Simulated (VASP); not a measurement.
# Ba3CaO4 (Pm-3m) in VASP: a series of runs, part 2 of 2

VASP 6.6.1.

## Step 4: Relaxation of cell and atoms, r2SCAN, target pressure 10 GPa, at which the enthalpy is minimised

This run uses another cell than the first one, of 20.56 Å³/atom.

POSCAR

```
Ba3CaO4
1.0
    5.4787720000      0.0000000000      0.0000000000
    0.0000000000      5.4787720000      0.0000000000
    0.0000000000      0.0000000000      5.4787720000
Ba Ca O
3 1 4
Direct
    0.0000000000      0.0000000000      0.5000000000
    0.0000000000      0.5000000000      0.0000000000
    0.5000000000      0.0000000000      0.0000000000
    0.5000000000      0.5000000000      0.5000000000
    0.0000000000      0.0000000000      0.0000000000
    0.5000000000      0.5000000000      0.0000000000
    0.0000000000      0.5000000000      0.5000000000
    0.5000000000      0.0000000000      0.5000000000
```

INCAR.step1

```
ALGO = Normal ; EDIFF = 1E-4
ENCUT = 600 ; GGA = PE
ISMEAR = 0 ; LASPH = True
LCHARG = False ; LREAL = False
LWAVE = True ; NELM = 100
PREC = Accurate ; SIGMA = 0.01
```

INCAR.step2

```
ALGO = Normal ; EDIFF = 1E-6
EDIFFG = -0.01 ; ENCUT = 600
IBRION = 2 ; ISIF = 3
ISMEAR = 0 ; ISTART = 1
LASPH = True ; LCHARG = False
LMIXTAU = True ; LREAL = False
LWAVE = False ; METAGGA = R2SCAN
NELM = 100 ; NSW = 60
PREC = Accurate ; PSTRESS = 100.0
SIGMA = 0.01
```

KPOINTS

```
k-points
0
Gamma
  3 3 3
```

Potentials or basis: VASP PAW PBE potentials, release 64 (Ba_sv, Ca_sv, O).

Launch:

```console
$ cat potpaw_PBE.64/Ba_sv/POTCAR potpaw_PBE.64/Ca_sv/POTCAR potpaw_PBE.64/O/POTCAR > POTCAR
$ cp INCAR.step1 INCAR
$ mpirun -np 1 vasp_std > vasp.out
$ cp INCAR.step2 INCAR
$ mpirun -np 1 vasp_std > vasp.out
```

OUTCAR:

```text
EDIFF = 1E-6
   EDIFFG = -0.01
   ENCUT = 600
   IBRION = 2
   ISIF = 3
   ISMEAR = 0
   ISTART = 1
   LASPH = True
   LREAL = False
   METAGGA = R2SCAN
   NELM = 100
   NSW = 60
   PREC = Accurate
   PSTRESS = 100.0

 ion  position               nearest neighbor table
   1  0.000  0.000  0.500-   5 2.74   7 2.74   8 2.74   5 2.74   7 2.74   8 2.74   2 3.87   3 3.87
                             2 3.87   2 3.87   4 3.87   3 3.87   2 3.87   3 3.87   4 3.87   4 3.87
   2  0.000  0.500  0.000-   5 2.74   6 2.74   7 2.74   7 2.74   5 2.74   6 2.74   1 3.87   4 3.87
                             1 3.87   1 3.87   3 3.87   3 3.87   1 3.87   3 3.87   4 3.87   4 3.87
   3  0.500  0.000  0.000-   5 2.74   6 2.74   8 2.74   8 2.74   6 2.74   5 2.74   1 3.87   4 3.87
                             1 3.87   2 3.87   4 3.87   2 3.87   4 3.87   1 3.87   2 3.87   4 3.87
   4  0.500  0.500  0.500-   1 3.87   2 3.87   3 3.87   2 3.87   3 3.87   1 3.87   3 3.87   3 3.87
                             1 3.87   2 3.87   2 3.87   1 3.87
   5  0.000  0.000  0.000-   1 2.74   2 2.74   3 2.74   1 2.74   2 2.74   3 2.74
   6  0.500  0.500  0.000-   2 2.74   3 2.74   3 2.74   2 2.74
   7  0.000  0.500  0.500-   1 2.74   2 2.74   2 2.74   1 2.74
   8  0.500  0.000  0.500-   1 2.74   3 2.74   3 2.74   1 2.74

  LATTYP: Found a simple cubic cell.
 ALAT       =     5.4787720000

  Lattice vectors:

 A1 = (   5.4787720000,   0.0000000000,   0.0000000000)
 A2 = (   0.0000000000,   5.4787720000,   0.0000000000)
 A3 = (   0.0000000000,   0.0000000000,   5.4787720000)

Analysis of symmetry for initial positions (statically):
=====================================================================
 Subroutine PRICEL returns:
 Original cell was already a primitive cell.

 Routine SETGRP: Setting up the symmetry group for a
 simple cubic supercell.

 Subroutine GETGRP returns: Found 48 space group operations
 (whereof 48 operations were pure point group operations)
 out of a pool of 48 trial point group operations.

The static configuration has the point symmetry O_h .

Analysis of symmetry for dynamics (positions and initial velocities):
=====================================================================
 Subroutine PRICEL returns:
 Original cell was already a primitive cell.

 Routine SETGRP: Setting up the symmetry group for a
 simple cubic supercell.

 Subroutine GETGRP returns: Found 48 space group operations
 (whereof 48 operations were pure point group operations)
 out of a pool of 48 trial point group operations.

The dynamic configuration has the point symmetry O_h .

 Subroutine INISYM returns: Found 48 space group operations
 (whereof 48 operations are pure point group operations),
 and found     1 'primitive' translations

----------------------------------------------------------------------------------------

                                     Primitive cell

  volume of cell :     164.4560

  direct lattice vectors                    reciprocal lattice vectors
     5.478772000  0.000000000  0.000000000     0.182522653  0.000000000  0.000000000
     0.000000000  5.478772000  0.000000000     0.000000000  0.182522653  0.000000000
     0.000000000  0.000000000  5.478772000     0.000000000  0.000000000  0.182522653

  length of vectors
     5.478772000  5.478772000  5.478772000     0.182522653  0.182522653  0.182522653

  position of ions in fractional coordinates (direct lattice)
     0.000000000  0.000000000  0.500000000
     0.000000000  0.500000000  0.000000000
     0.500000000  0.000000000  0.000000000
     0.500000000  0.500000000  0.500000000
     0.000000000  0.000000000  0.000000000
     0.500000000  0.500000000  0.000000000
     0.000000000  0.500000000  0.500000000
     0.500000000  0.000000000  0.500000000

  ion indices of the primitive-cell ions
   primitive index   ion index
[... 23 lines left out ...]

  Length of vectors
     0.060840884  0.060840884  0.060840884

  Shift w.r.t. Gamma in fractional coordinates (k-lattice)
     0.000000000  0.000000000  0.000000000

 Subroutine IBZKPT returns following result:
 ===========================================

 Found      4 irreducible k-points:

 Following reciprocal coordinates:
            Coordinates               Weight
  0.000000  0.000000  0.000000      1.000000
  0.333333  0.000000  0.000000      6.000000
  0.333333  0.333333  0.000000     12.000000
  0.333333  0.333333  0.333333      8.000000
   k-points           NKPTS =      4   k-points in BZ     NKDIM =      4   number of bands    NBANDS=     38
   number of dos      NEDOS =    301   number of ions     NIONS =      8
   total plane-waves  NPLWV = 110592
   dimension x,y,z NGX =    48 NGY =   48 NGZ =   48
   dimension x,y,z NGXF=    96 NGYF=   96 NGZF=   96
   ions per type =               3   1   4
   NGX,Y,Z   is equivalent  to a cutoff of  14.56, 14.56, 14.56 a.u.
   NGXF,Y,Z  is equivalent  to a cutoff of  29.13, 29.13, 29.13 a.u.
 SYSTEM =  unknown system
   PREC   = accura    normal or accurate (medium, high low for compatibility)
   ISTART =      1    job   : 0-new  1-cont  2-samecut
   ICHARG =      0    charge: 1-file 2-atom 10-const
   ISPIN  =      1    spin polarized calculation?
   LNONCOLLINEAR =      F non collinear calculations
   LSORBIT =      F    spin-orbit coupling
   LASPH  =      T    aspherical Exc in radial PAW
   ENCUT  =  600.0 eV  44.10 Ry    6.64 a.u.  10.94 10.94 10.94*2*pi/ulx,y,z
   NELM   =    100;   NELMIN=  2; NELMDL=  0     # of ELM steps
   EDIFF  = 0.1E-05   stopping-criterion for ELM
   LREAL  =      F    real-space projection
   EDIFFG = -.1E-01   stopping-criterion for IOM
   NSW    =     60    number of steps for IOM
   IBRION =      2    ionic relax: 0-MD 1-quasi-New 2-CG
   NFREE  =      1    steps in history (QN), initial steepest desc. (CG)
   ISIF   =      3    stress and relaxation
   ISYM   =      2    0-nonsym 1-usesym 2-fastsym
   POTIM  = 0.5000    time-step for ionic-motion
   TEBEG  =    0.0;   TEEND  =   0.0 temperature during run
   PSTRESS=  100.0 pullay stress
   NELECT =      64.0000    total number of electrons
   NUPDOWN=      -1.0000    fix difference up-down
   EMIN   =  10.00;   EMAX   =-10.00  energy-range for DOS
   EFERMI =   0.00;   METHOD = LEGACY
   ISMEAR =     0;   SIGMA  =   0.01  broadening in eV -4-tet -1-fermi 0-gaus
   EFERMI_NEDOS =   21; number of points for ismear=-14 and -15
   IALGO  =     38    algorithm
   IMIX   =      4    mixing-type and parameters
     AMIX     =   0.40;   BMIX     =  1.00
     AMIX_MAG =   1.60;   BMIX_MAG =  1.00
  volume/ion in A,a.u.               =      20.56       138.73
  Fermi-wavevector in a.u.,A,eV,Ry     =   1.195230  2.258658 19.436949  1.428575
  Thomas-Fermi vector in A             =   2.331201
   LORBIT       =      0    0 simple, 1 ext, 2 COOP (PROOUT), +10 PAW based schemes
   METAGGA = R2SCAN    functional components
   LHFCALC =     F    Hartree Fock is set to
   AEXX    =    0.0000 exact exchange contribution
   IVDW    =     0    specifies the selected vdW correction
   LEPSILON=     F    determine dielectric tensor
   LRPA    =     F    only Hartree local field effects (RPA)
 conjugate gradient relaxation of ions
 non-spin polarized calculation
 Gauss-broadening in eV      SIGMA  =   0.01
  energy-cutoff  :      600.00
  volume of cell :      164.46
 maximum number of plane-waves:      5514
 NGX is ok and might be reduce to    48
   NGX = 21   NGY = 21   NGZ = 21

--------------------------------------- Ionic step        1  -------------------------------------------

 number of electron      63.9999978 magnetization

 Free energy of the ion-electron system (eV)
  ---------------------------------------------------
  ext. energy  EPLUGINS =         0.00000000
  ---------------------------------------------------
  free energy    TOTEN  =      -131.76790392 eV

  energy without entropy =     -131.76790392  energy(sigma->0) =     -131.76790392

------------------------ aborting loop because EDIFF is reached ----------------------------------------

  FORCE on cell =-STRESS in cart. coord.  units (eV):
  Direction    XX          YY          ZZ          XY          YZ          ZX
  --------------------------------------------------------------------------------------
  -------------------------------------------------------------------------------------
  Total       -1.4547079     -1.4547079     -1.4547079      0.0000000     -0.0000000      0.0000000
  in kB      -14.1721815    -14.1721815    -14.1721815      0.0000000     -0.0000000      0.0000000
  external PRESSURE =    -114.1721815 kB  Pullay stress =     100.0000000 kB
[... 119 lines left out ...]
--------------------------------------- Ionic step        4  -------------------------------------------

 number of electron      64.0000009 magnetization

 Free energy of the ion-electron system (eV)
  ---------------------------------------------------
  ext. energy  EPLUGINS =         0.00000000
  ---------------------------------------------------
  free energy    TOTEN  =      -131.34461943 eV

  energy without entropy =     -131.34461943  energy(sigma->0) =     -131.34461943

 E-fermi :   2.6272     XC(G=0): -10.6366

 val. band max:        2.5635171569   @ k =   0.0000   0.0000   0.0000
 cond. band min:       4.6242789396   @ k =   0.0000   0.0000   0.0000
 fundamental gap:      2.0607617828
 Fermi energy:         2.6271872566

 k-point     1 :       0.0000    0.0000    0.0000
  band No.  band energies     occupation
      1     -39.1886      2.00000
      2     -23.9841      2.00000
      3     -23.4970      2.00000
      4     -23.4970      2.00000
      5     -19.3299      2.00000
      6     -19.3299      2.00000
[... 192 lines left out ...]
  energy  without entropy=     -131.3446194319  energy(sigma->0) =     -131.34461943

  enthalpy is  TOTEN    =      -122.2246507381 eV   P V=        9.1199686937

 reached required accuracy - stopping structural energy minimisation
```

It took 6.6 min on 1 thread of AMD EPYC 9R45 (Zen 5), shared host; peak memory 0.35 GiB.

What came out:

* Free energy: -131.3446 eV
* Relaxed volume: 18.26 Å³/atom
* Relaxed cell: a = 5.267 Å, b = 5.267 Å, c = 5.267 Å, α = 90.00°, β = 90.00°, γ = 90.00°
* Space group after relaxing (to 0.1 Å): Pm-3m (No. 221)
* Energy change on relaxing (the run minimises the enthalpy): +52.9 meV/atom
* Ionic steps: 4
* Pressure after relaxing: 10.1 GPa
* Band gap on the k mesh: 2.06 eV

Step by step:
| step | energy change (eV) | largest force (eV/Å) | pressure (GPa) | volume (Å³) |
| --- | --- | --- | --- | --- |
| 1 | 0.0000 | 0.0000 | -1.42 | 164.46 |
| 2 | 1.9425 | 0.0000 | 25.71 | 132.00 |
| 3 | 0.4019 | 0.0000 | 9.77 | 146.46 |
| 4 | 0.4233 | 0.0000 | 10.06 | 146.12 |

Final structure:
```
Ba Ca O
1.0
     5.26706    0.00000    0.00000
     0.00000    5.26706    0.00000
     0.00000    0.00000    5.26706
Ba Ca O
3 1 4
Direct
  0.00000 0.00000 0.50000
  0.00000 0.50000 0.00000
  0.50000 0.00000 0.00000
  0.50000 0.50000 0.50000
  0.00000 0.00000 0.00000
  0.50000 0.50000 0.00000
  0.00000 0.50000 0.50000
  0.50000 0.00000 0.50000
```

Caveat: the cell is relaxed towards a set pressure, so the run minimises the enthalpy, not the energy; the PAW data sets were made with another functional, which shifts forces and pressure a little; spin-orbit coupling is left out, which moves the levels of the heavy elements.
